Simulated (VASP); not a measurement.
# YHg (Pm-3m) in VASP: a series of runs

One crystal, YHg, is run at these levels: PBEsol; tasks: single point.

Everything below comes from runs of VASP 6.6.1. Logs are shortened: lines on timing, memory, paths and dates and some standing lists are left out, and cuts for length are marked.

### 1 Starting point

It takes space group Pm-3m (No. 221, cubic). Conventional cell: a = 3.680 Å, b = 3.680 Å, c = 3.680 Å, α = 90.00°, β = 90.00°, γ = 90.00°. Y (site symmetry m-3m) has 8 Hg at 3.19 Å as nearest neighbours. Around Hg (site symmetry m-3m) lie 8 Y at 3.19 Å.

### 2 Single point, PBEsol

Input file INCAR:

```
SYSTEM = YHg
  PREC = Accurate
  ENCUT = 520
  EDIFF = 1E-6
  ISMEAR = 0
  SIGMA = 0.1
  LREAL = .False.
  LASPH = .True.
  NELM = 60
  ALGO = Normal
  ISIF = 2
  LWAVE = .False.
  LCHARG = .False.
  GGA = PS
  NBANDS = 18
```

Input file KPOINTS:

```
Automatic mesh
0
Gamma
  2 2 2
  0 0 0
```

Input file POSCAR:

```
YHg
1.0
    3.6800000000      0.0000000000      0.0000000000
    0.0000000000      3.6800000000      0.0000000000
    0.0000000000      0.0000000000      3.6800000000
Y Hg
1 1
Direct
    0.5000000000      0.5000000000      0.5000000000
    0.0000000000      0.0000000000      0.0000000000
```

Potentials or basis: VASP PAW PBE potentials, release 64 (Y_sv, Hg).

The run is started by

```bash
cat potpaw_PBE.64/Y_sv/POTCAR potpaw_PBE.64/Hg/POTCAR > POTCAR
mpirun -np 1 vasp_std > vasp.out
```

OUTCAR:

```text
SYSTEM = YHg
   PREC = Accurate
   ENCUT = 520
   EDIFF = 1E-6
   ISMEAR = 0
   LREAL = .False.
   LASPH = .True.
   NELM = 60
   ISIF = 2
   GGA = PS

 ion  position               nearest neighbor table
   1  0.500  0.500  0.500-   2 3.19   2 3.19   2 3.19   2 3.19   2 3.19   2 3.19   2 3.19   2 3.19

   2  0.000  0.000  0.000-   1 3.19   1 3.19   1 3.19   1 3.19   1 3.19   1 3.19   1 3.19   1 3.19

  LATTYP: Found a simple cubic cell.
 ALAT       =     3.6800000000

  Lattice vectors:

 A1 = (   3.6800000000,   0.0000000000,   0.0000000000)
 A2 = (   0.0000000000,   3.6800000000,   0.0000000000)
 A3 = (   0.0000000000,   0.0000000000,   3.6800000000)

Analysis of symmetry for initial positions (statically):
=====================================================================
 Subroutine PRICEL returns:
 Original cell was already a primitive cell.

 Routine SETGRP: Setting up the symmetry group for a
 simple cubic supercell.

 Subroutine GETGRP returns: Found 48 space group operations
 (whereof 48 operations were pure point group operations)
 out of a pool of 48 trial point group operations.

The static configuration has the point symmetry O_h .

Analysis of symmetry for dynamics (positions and initial velocities):
=====================================================================
 Subroutine PRICEL returns:
 Original cell was already a primitive cell.

 Routine SETGRP: Setting up the symmetry group for a
 simple cubic supercell.

 Subroutine GETGRP returns: Found 48 space group operations
 (whereof 48 operations were pure point group operations)
 out of a pool of 48 trial point group operations.

The dynamic configuration has the point symmetry O_h .

 Subroutine INISYM returns: Found 48 space group operations
 (whereof 48 operations are pure point group operations),
 and found     1 'primitive' translations

----------------------------------------------------------------------------------------

                                     Primitive cell

  volume of cell :      49.8360

  direct lattice vectors                    reciprocal lattice vectors
     3.680000000  0.000000000  0.000000000     0.271739130  0.000000000  0.000000000
     0.000000000  3.680000000  0.000000000     0.000000000  0.271739130  0.000000000
     0.000000000  0.000000000  3.680000000     0.000000000  0.000000000  0.271739130

  length of vectors
     3.680000000  3.680000000  3.680000000     0.271739130  0.271739130  0.271739130

  position of ions in fractional coordinates (direct lattice)
     0.500000000  0.500000000  0.500000000
     0.000000000  0.000000000  0.000000000

  ion indices of the primitive-cell ions
   primitive index   ion index
                 1           1
                 2           2

----------------------------------------------------------------------------------------

 KPOINTS: Automatic mesh

Automatic generation of k-mesh.
 Grid dimensions read from file:
 generate k-points for:    2    2    2

 Generating k-lattice:

  Cartesian coordinates                     Fractional coordinates (reciprocal lattice)
     0.135869565  0.000000000  0.000000000     0.500000000  0.000000000  0.000000000
     0.000000000  0.135869565  0.000000000     0.000000000  0.500000000  0.000000000
     0.000000000  0.000000000  0.135869565     0.000000000  0.000000000  0.500000000

  Length of vectors
     0.135869565  0.135869565  0.135869565

  Shift w.r.t. Gamma in fractional coordinates (k-lattice)
     0.000000000  0.000000000  0.000000000

 Subroutine IBZKPT returns following result:
 ===========================================

 Found      4 irreducible k-points:

 Following reciprocal coordinates:
            Coordinates               Weight
  0.000000  0.000000  0.000000      1.000000
  0.500000  0.000000  0.000000      3.000000
  0.500000  0.500000  0.000000      3.000000
  0.500000  0.500000  0.500000      1.000000
   k-points           NKPTS =      4   k-points in BZ     NKDIM =      4   number of bands    NBANDS=     18
   number of dos      NEDOS =    301   number of ions     NIONS =      2
   total plane-waves  NPLWV =  21952
   dimension x,y,z NGX =    28 NGY =   28 NGZ =   28
   dimension x,y,z NGXF=    56 NGYF=   56 NGZF=   56
   ions per type =               1   1
   NGX,Y,Z   is equivalent  to a cutoff of  12.65, 12.65, 12.65 a.u.
   NGXF,Y,Z  is equivalent  to a cutoff of  25.30, 25.30, 25.30 a.u.
 SYSTEM =  YHg
   PREC   = accura    normal or accurate (medium, high low for compatibility)
   ISTART =      0    job   : 0-new  1-cont  2-samecut
   ICHARG =      2    charge: 1-file 2-atom 10-const
   ISPIN  =      1    spin polarized calculation?
   LNONCOLLINEAR =      F non collinear calculations
   LSORBIT =      F    spin-orbit coupling
   LASPH  =      T    aspherical Exc in radial PAW
   ENCUT  =  520.0 eV  38.22 Ry    6.18 a.u.   6.84  6.84  6.84*2*pi/ulx,y,z
   NELM   =     60;   NELMIN=  2; NELMDL= -5     # of ELM steps
   EDIFF  = 0.1E-05   stopping-criterion for ELM
   LREAL  =      F    real-space projection
   EDIFFG = 0.1E-04   stopping-criterion for IOM
   NSW    =      0    number of steps for IOM
   IBRION =     -1    ionic relax: 0-MD 1-quasi-New 2-CG
   NFREE  =      0    steps in history (QN), initial steepest desc. (CG)
   ISIF   =      2    stress and relaxation
   ISYM   =      2    0-nonsym 1-usesym 2-fastsym
   POTIM  = 0.5000    time-step for ionic-motion
   TEBEG  =    0.0;   TEEND  =   0.0 temperature during run
   PSTRESS=    0.0 pullay stress
   NELECT =      23.0000    total number of electrons
   NUPDOWN=      -1.0000    fix difference up-down
   EMIN   =  10.00;   EMAX   =-10.00  energy-range for DOS
   EFERMI =   0.00;   METHOD = LEGACY
   ISMEAR =     0;   SIGMA  =   0.10  broadening in eV -4-tet -1-fermi 0-gaus
   EFERMI_NEDOS =   21; number of points for ismear=-14 and -15
   IALGO  =     38    algorithm
   IMIX   =      4    mixing-type and parameters
     AMIX     =   0.40;   BMIX     =  1.00
     AMIX_MAG =   1.60;   BMIX_MAG =  1.00
  volume/ion in A,a.u.               =      24.92       168.16
  Fermi-wavevector in a.u.,A,eV,Ry     =   1.265133  2.390755 21.776972  1.600562
  Thomas-Fermi vector in A             =   2.398402
   LORBIT       =      0    0 simple, 1 ext, 2 COOP (PROOUT), +10 PAW based schemes
   GGA     = PS    functional components
   LHFCALC =     F    Hartree Fock is set to
   AEXX    =    0.0000 exact exchange contribution
   IVDW    =     0    specifies the selected vdW correction
   LEPSILON=     F    determine dielectric tensor
   LRPA    =     F    only Hartree local field effects (RPA)
 non-spin polarized calculation
 Gauss-broadening in eV      SIGMA  =   0.10
  energy-cutoff  :      520.00
  volume of cell :       49.84
 maximum number of plane-waves:      1376
 NGX is ok and might be reduce to    28
   NGX = 13   NGY = 13   NGZ = 13

 number of electron      23.0000002 magnetization

 Free energy of the ion-electron system (eV)
  ---------------------------------------------------
  ext. energy  EPLUGINS =         0.00000000
  ---------------------------------------------------
  free energy    TOTEN  =        -8.89877053 eV

  energy without entropy =       -8.87667434  energy(sigma->0) =       -8.88772243

 E-fermi :   3.5217     XC(G=0): -10.7735

 val. band max:        3.4093315157   @ k =   0.5000   0.5000   0.0000
 cond. band min:       3.6075691159   @ k =   0.5000   0.0000   0.0000
 fundamental gap:      0.1982376002
 Fermi energy:         3.5216538581

 k-point     1 :       0.0000    0.0000    0.0000
  band No.  band energies     occupation
      1     -39.8918      2.00000
      2     -19.7386      2.00000
      3     -19.7386      2.00000
      4     -19.7386      2.00000
      5      -3.9991      2.00000
      6      -3.5713      2.00000
      7      -3.5713      2.00000
      8      -2.9868      2.00000
      9      -2.9868      2.00000
     10      -2.9868      2.00000
     11       3.8836      0.00000
     12       3.8836      0.00000
     13       7.2970      0.00000
     14       7.2970      0.00000
     15       7.2970      0.00000
     16       8.4317      0.00000
     17       8.4317      0.00000
     18       8.4317      0.00000

 k-point     2 :       0.5000    0.0000    0.0000
  band No.  band energies     occupation
      1     -39.8759      2.00000
      2     -19.9874      2.00000
      3     -19.7216      2.00000
      4     -19.7216      2.00000
      5      -3.3926      2.00000
      6      -3.1948      2.00000
      7      -3.1003      2.00000
      8      -3.1003      2.00000
      9      -2.9166      2.00000
     10      -0.8968      2.00000
     11       0.2222      2.00000
     12       3.6076      0.22436
     13       4.7116      0.00000
     14       4.7116      0.00000
     15       7.0546      0.00000
     16       8.2731      0.00000
     17      12.4984      0.00000
     18      13.1496      0.00000

 k-point     3 :       0.5000    0.5000    0.0000
  band No.  band energies     occupation
      1     -39.8611      2.00000
      2     -19.9443      2.00000
      3     -19.9443      2.00000
      4     -19.6966      2.00000
      5      -3.6423      2.00000
      6      -3.4605      2.00000
      7      -3.2597      2.00000
      8      -3.2597      2.00000
      9      -2.5497      2.00000
     10      -0.4937      2.00000
     11       3.4093      1.88782
     12       3.4093      1.88782
     13       4.1872      0.00000
     14       6.4309      0.00000
     15       6.4309      0.00000
     16       8.1808      0.00000
     17       9.1033      0.00000
     18      10.2580      0.00000

 k-point     4 :       0.5000    0.5000    0.5000
  band No.  band energies     occupation
      1     -39.8461      2.00000
      2     -19.9238      2.00000
      3     -19.9238      2.00000
      4     -19.9238      2.00000
      5      -3.3279      2.00000
      6      -3.3279      2.00000
      7      -3.3279      2.00000
      8      -2.5343      2.00000
      9      -2.5343      2.00000
     10       1.8357      2.00000
     11       1.8357      2.00000
     12       1.8357      2.00000
     13       2.2296      2.00000
     14       8.2994      0.00000
     15       8.2994      0.00000
     16       9.2189      0.00000
     17       9.2189      0.00000
     18       9.2189      0.00000

------------------------ aborting loop because EDIFF is reached ----------------------------------------

  FORCE on cell =-STRESS in cart. coord.  units (eV):
  Direction    XX          YY          ZZ          XY          YZ          ZX
  --------------------------------------------------------------------------------------
  -------------------------------------------------------------------------------------
  Total       -0.0135151     -0.0135151     -0.0135151      0.0000000      0.0000000     -0.0000000
  in kB       -0.4344970     -0.4344970     -0.4344970      0.0000000      0.0000000     -0.0000000
  external PRESSURE =      -0.4344970 kB  Pullay stress =       0.0000000 kB

 VOLUME and BASIS-vectors are now :
 -----------------------------------------------------------------------------
  energy-cutoff  :      520.00
  volume of cell :       49.84
      direct lattice vectors                 reciprocal lattice vectors
     3.680000000  0.000000000  0.000000000     0.271739130  0.000000000  0.000000000
     0.000000000  3.680000000  0.000000000     0.000000000  0.271739130  0.000000000
     0.000000000  0.000000000  3.680000000     0.000000000  0.000000000  0.271739130

 POSITION                                       TOTAL-FORCE (eV/Angst)
 -----------------------------------------------------------------------------------
      1.84000      1.84000      1.84000         0.000000      0.000000      0.000000
      0.00000      0.00000      0.00000         0.000000      0.000000      0.000000
 -----------------------------------------------------------------------------------
    total drift:                               -0.000000      0.000000      0.000000

  FREE ENERGIE OF THE ION-ELECTRON SYSTEM (eV)
  ---------------------------------------------------
  free  energy   TOTEN  =        -8.8987705254 eV

  energy  without entropy=       -8.8766743443  energy(sigma->0) =       -8.88772243
```

It took 5.9 s on 1 thread of Intel Xeon 6975P-C (Granite Rapids), shared host; peak memory 0.16 GiB.

What came out:

| Item | Value |
| --- | --- |
| Free energy | -8.8988 eV |
| Pressure | 0.0 GPa |
| Band gap on the k mesh | none (metal or under the smearing width) |

Caveat: the k mesh is coarse (spacing up to 0.85 Å⁻¹), so the values aren't converged; the PAW data sets were made with another functional, which shifts forces and pressure a little.

### 3 Single point, PBEsol

Input file INCAR:

```
SYSTEM = YHg
PREC = Accurate
ENCUT = 520
EDIFF = 1E-6
ISMEAR = 0
SIGMA = 0.1
LREAL = .FALSE.
LASPH = .TRUE.
NELM = 80
ALGO = Normal
ISIF = 2
LWAVE = .FALSE.
LCHARG = .FALSE.
GGA = PS
NBANDS = 18
```

Input file KPOINTS:

```
Automatic mesh
0
G
  3 3 3
  0 0 0
```

POSCAR is that of step 2.

Potentials or basis: VASP PAW PBE potentials, release 64 (Y_sv, Hg).

The run is started by

```bash
cat potpaw_PBE.64/Y_sv/POTCAR potpaw_PBE.64/Hg/POTCAR > POTCAR
mpirun -np 1 vasp_std > vasp.out
```

It took 4.3 s on 1 thread of Intel Xeon 6975P-C (Granite Rapids), shared host; peak memory 0.16 GiB.

It converged, with:

* Free energy: -8.5732 eV
* Pressure: -1.2 GPa
* Band gap on the k mesh: none (metal or under the smearing width)

Levels at points of the mesh, in eV from the Fermi level:
```
           k point  band 9  band 10  band 11  band 12  band 13  band 14
(0.00, 0.00, 0.00)   -6.89    -6.89     0.54     0.54     4.11     4.11
```

Caveat: the k mesh is coarse (spacing up to 0.57 Å⁻¹), so the values aren't converged; the PAW data sets were made with another functional, which shifts forces and pressure a little.

### 4 Single point, PBEsol

Input file INCAR:

```
PREC = Accurate
ENCUT = 520
EDIFF = 1E-7
ISMEAR = 0
SIGMA = 0.1
LREAL = F
LASPH = T
NELM = 100
ALGO = Normal
ISIF = 2
LWAVE = F
LCHARG = T
GGA = PS
LELF = T
LVHAR = T
NBANDS = 18
```

Input file KPOINTS:

```
regular mesh
0
Gamma
  4 4 4
```

POSCAR is that of step 3.

The run is started by

```bash
cat potpaw_PBE.64/Y_sv/POTCAR potpaw_PBE.64/Hg/POTCAR > POTCAR
mpirun -np 1 vasp_std > vasp.out
```

Run time: 6.3 s. Hardware: 1 thread of Intel Xeon 6975P-C (Granite Rapids), shared host; peak memory 0.17 GiB.

It converged, with:

```
Free energy            : -8.5286 eV
Pressure               : -1.3 GPa
Band gap on the k mesh : none (metal or under the smearing width)
```

Levels at points of the mesh, in eV from the Fermi level:
```csv
k point,band 8,band 9,band 10,band 11,band 12,band 13,band 14,band 15
"(0.00, 0.00, 0.00)",-7.09,-7.09,-7.09,0.37,0.37,3.96,3.96,3.96
"(0.50, 0.00, 0.00)",-7.20,-7.02,-4.91,-3.56,0.14,1.16,1.16,3.72
"(0.50, 0.50, 0.00)",-7.35,-6.68,-4.46,-0.46,-0.46,0.63,3.01,3.01
"(0.50, 0.50, 0.50)",-6.66,-6.66,-1.91,-1.91,-1.91,-1.85,5.05,5.05
```

Caveat: the k mesh is coarse (spacing up to 0.43 Å⁻¹), so the values aren't converged; the PAW data sets were made with another functional, which shifts forces and pressure a little. Spin-orbit coupling is left out, which matters for the levels of Hg.

### 5 Summary

| k mesh | gap on the mesh (eV) | pressure (GPa) |
| --- | --- | --- |
| 2 × 2 × 2 | none | 0.0 |
| 3 × 3 × 3 | none | -1.2 |
| 4 × 4 × 4 | none | -1.3 |

Alike in all rows: task single point; level PBEsol; potentials or basis VASP PAW PBE potentials, release 64 (Y_sv, Hg); no spin polarisation; cell as given; cutoff (eV) 520; smearing gaussian 0.1 eV; the mesh is coarse, so values aren't converged.

Caveats: all runs use coarse meshes; the PAW data sets were made with another functional, which shifts forces and pressure a little.

Total energies depend on the potentials used, so only differences within one code and one set of settings carry meaning.
